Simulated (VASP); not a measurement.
# Dielectric function of SrO, part 3 of 3

Wanted: where SrO absorbs light, and how strongly it screens. The cell is of the rock-salt type, one of the forms listed for this formula. The start is a cell from a database of measured crystal structures.

VASP 6.6.1, plane waves and PAW; the level of theory is named at each step.

So far, mean electronic dielectric tensor with local fields: step 4 (static response with local fields) 3.82.

The database entry behind the starting cell differs from later determinations by our own check (about 0.5 % short), so it need not match the best structure at ambient conditions.

## Step 5: Spectrum at LDA

This step: LDA; plane waves and PAW (Sr_sv, O) (VASP 6.6.1).

The spectrum is made again with LDA.

File INCAR:

```
SYSTEM = SrO
PREC = Accurate
ENCUT = 520
EDIFF = 1E-07
NELM = 100
ISMEAR = 0
SIGMA = 0.05
LREAL = .FALSE.
ALGO = Normal
GGA = CA
NBANDS = 24
LWAVE = .FALSE.
LCHARG = .FALSE.
KPAR = 4
LOPTICS = .TRUE.
NEDOS = 2000
CSHIFT = 0.15
```

File POSCAR:

```
SrO
1.0
    0.0000000000      2.5663000000      2.5663000000
    2.5663000000      0.0000000000      2.5663000000
    2.5663000000      2.5663000000      0.0000000000
Sr O
1 1
Direct
    0.5000000000      0.5000000000      0.5000000000
    0.0000000000      0.0000000000      0.0000000000
```

File KPOINTS:

```
Automatic mesh
0
Gamma
12 12 12
0 0 0
```

Potentials, in the order of the species: Sr_sv and O (PBE family, release 64).

Launch:

```sh
$ mpirun -np 4 vasp_std
```

What it wrote:

```text
[banner, memory and clock lines left out]
running    4 mpi-ranks, on    1 nodes
 distrk:  each k-point on    1 cores,    4 groups
 distr:  one band on    1 cores,    1 groups

 POSCAR found type information on POSCAR SrO
 POSCAR found :  2 types and       2 ions
|                                                                             |
|               ----> ADVICE to this user running VASP <----                  |
|                                                                             |
|     You enforced a specific xc type in the INCAR file but a different       |
|     [... a line on the potential file left out ...]
|     I HOPE YOU KNOW WHAT YOU ARE DOING!                                     |
|                                                                             |

 LDA part: xc-table for (Slater(with rela. corr.)+CA(PZ))
 , standard interpolation
 POSCAR, INCAR and KPOINTS ok, starting setup
 FFT: planning ... GRIDC
 FFT: planning ... GRID_SOFT
 FFT: planning ... GRID
 WAVECAR not read
 entering main loop
       N       E                     dE             d eps       ncg     rms          rms(c)
DAV:   1     0.626081574615E+02    0.62608E+02   -0.69811E+03  3464   0.630E+02
DAV:   2    -0.125362468940E+02   -0.75144E+02   -0.71298E+02  4368   0.169E+02
DAV:   3    -0.154144595613E+02   -0.28782E+01   -0.28380E+01  5168   0.252E+01
DAV:   4    -0.154827585954E+02   -0.68299E-01   -0.68286E-01  3840   0.282E+00
DAV:   5    -0.154834837547E+02   -0.72516E-03   -0.72513E-03  4328   0.277E-01    0.176E+01
DAV:   6    -0.136703452179E+02    0.18131E+01   -0.21988E+00  3760   0.116E+01    0.212E+01
DAV:   7    -0.134952422400E+02    0.17510E+00   -0.15138E-01  3952   0.294E+00    0.125E+01
DAV:   8    -0.134458012426E+02    0.49441E-01   -0.16306E-01  4984   0.234E+00    0.530E-01
DAV:   9    -0.134461729277E+02   -0.37169E-03   -0.75167E-03  4024   0.329E-01    0.276E-01
DAV:  10    -0.134457958604E+02    0.37707E-03   -0.31241E-04  3864   0.144E-01    0.118E-01
DAV:  11    -0.134458020347E+02   -0.61743E-05   -0.61890E-05  4584   0.489E-02    0.310E-02
DAV:  12    -0.134458048494E+02   -0.28147E-05   -0.43223E-06  4256   0.128E-02    0.830E-03
DAV:  13    -0.134458046770E+02    0.17242E-06   -0.29045E-07  4000   0.366E-03    0.227E-03
DAV:  14    -0.134458046892E+02   -0.12222E-07   -0.29328E-08  3608   0.109E-03
   1 F= -.13445805E+02 E0= -.13445805E+02  d E =-.134343E-10
 optical routines
 imaginary and real dielectric function
 recalculating local potential from charge density
 direction            1
 direction            2
 direction            3
```

Run time: 16 s. Hardware: 4 MPI ranks of Intel Xeon Platinum 8488C (Sapphire Rapids), shared host; peak memory 0.88 GiB.

OUTCAR, selected parts (step 5):

```text
   NELECT =      16.0000    total number of electrons

 E-fermi :   1.4747

 k-point     1 :       0.0000    0.0000    0.0000
  band No.  band energies     occupation
    ...
      4     -12.4870      2.00000
      5     -12.4870      2.00000
      6       1.2803      2.00000
      7       1.2803      2.00000
      8       1.2803      2.00000
      9       5.1169      0.00000
     10       7.3975      0.00000
     11       7.3975      0.00000
     12       7.3975      0.00000
     13       9.6367      0.00000
    ...

  Total       -0.6462668     -0.6462668     -0.6462668     -0.0000000     -0.0000000     -0.0000000
  in kB      -30.6316342    -30.6316342    -30.6316342     -0.0000000     -0.0000000     -0.0000000
  external PRESSURE =     -30.6316342 kB  Pullay stress =       0.0000000 kB

  FREE ENERGIE OF THE ION-ELECTRON SYSTEM (eV)
  ---------------------------------------------------
  free  energy   TOTEN  =       -13.4458046892 eV

  energy  without entropy=      -13.4458046892  energy(sigma->0) =      -13.44580469

 plasma frequency squared (from intraband transitions) (eV^2)
  --------------------------------------------------------------------------------------
       0.000      -0.000       0.000
      -0.000       0.000      -0.000
       0.000      -0.000       0.000

[... 9 parts as in an earlier step ...]

[... 8 further parts left out ...]
```

The PAW data sets were made with PBE, though LDA sets exist; this is a small mismatch.

This step gave:

```
free energy (TOTEN)            : -13.45 eV
Fermi energy                   : 1.475 eV
pressure                       : -3.063 GPa
gap on the k-mesh              : 3.095 eV
least direct gap on the k-mesh : 3.175 eV
```

Absorption under the direct gap is the tail of the CSHIFT broadening, and fine structure depends on the mesh. The imaginary dielectric function, xx by photon energy; read off at these points:

```tsv
photon energy (eV)	imaginary dielectric function, xx
0.00	0
0.50	0.00940
1.00	0.0201
1.50	0.0337
2.00	0.0542
2.50	0.0940
3.00	0.247
3.50	1.02
4.00	1.31
4.35	2.31
4.50	1.83
5.00	2.62
5.50	2.59
6.00	2.74
6.50	3.12
7.00	3.33
7.43	3.89
7.50	3.88
8.00	3.65
8.50	2.90
9.00	3.70
9.31	5.32
9.50	4.72
10.00	3.72
10.50	3.22
11.00	2.51
11.50	1.76
12.00	1.24
12.50	0.929
13.00	1.34
13.50	1.59
14.00	1.27
14.50	1.06
15.00	0.763
15.50	0.466
16.00	0.440
16.50	0.607
17.00	1.05
17.50	1.46
18.00	1.55
18.50	1.81
19.00	1.75
19.50	1.59
20.00	1.64
20.50	1.71
21.00	1.79
21.50	1.88
22.00	2.05
22.50	2.41
23.00	3.27
23.09	3.35
23.50	2.89
24.00	2.43
24.50	2.49
```

Table of real dielectric function, xx by photon energy:

```tsv
photon energy (eV)	real dielectric function, xx
0.0	4.06
0.5	4.08
1.0	4.12
1.5	4.21
2.0	4.35
2.5	4.59
3.0	5.04
3.5	5.36
4.0	5.13
4.5	4.60
5.0	4.63
5.5	4.61
6.0	3.92
6.5	3.86
7.0	3.63
7.5	3.00
8.0	2.53
8.5	2.47
9.0	3.11
9.5	0.924
10.0	0.392
10.5	-0.0729
11.0	-0.0343
11.5	-0.160
12.0	0.0887
12.5	0.686
13.0	1.49
13.5	0.765
14.0	0.803
14.5	0.605
15.0	0.754
15.5	1.02
16.0	1.41
16.5	1.84
17.0	2.14
17.5	1.91
18.0	1.91
18.5	1.73
19.0	1.33
19.5	1.40
20.0	1.30
20.5	1.39
21.0	1.65
21.5	1.36
22.0	1.42
22.5	1.51
23.0	1.08
23.5	-0.101
24.0	0.0377
24.5	-0.784
```

## Step 6: Summary of results

```json
{
 "PBE, independent particles": "eps xx at zero frequency 3.92, centre of weight of eps2 xx, over the range kept, at 13.48 eV, mesh 12×12×12",
 "LDA, independent particles": "eps xx at zero frequency 4.06, centre of weight of eps2 xx, over the range kept, at 13.31 eV, mesh 12×12×12",
 "PBE, with local fields": "eps 3.82, 3.82, 3.82"
}
```

In words: Local fields, and the bands above those summed, take the mean static value from 3.92 to 3.82. Excitons and quasiparticle shifts are absent, so the onset can't be set against measurement and its shape can differ. Spin-orbit coupling is left out; with Sr in the cell it can split or shift band edges, by an amount that depends on which atoms form them and isn't tested here. The given cell is kept, although it stands at +3.9 GPa at PBE and ENCUT = 520 eV, which holds the mismatch of the given cell with this functional and any basis-set error.

[Lines on the potential files, build, host, timing and source positions are cut from VASP's logs without a mark.]

[Logs are printed without paths, hosts, clocks, repeated set-up lines and the standing remarks that a program may print on its own settings, such as how far it seeks lower states.]

[Hosts, paths, dates, database ids (printed as entryN), source tags and the programs' standing remarks are cut or masked in the printed files.]
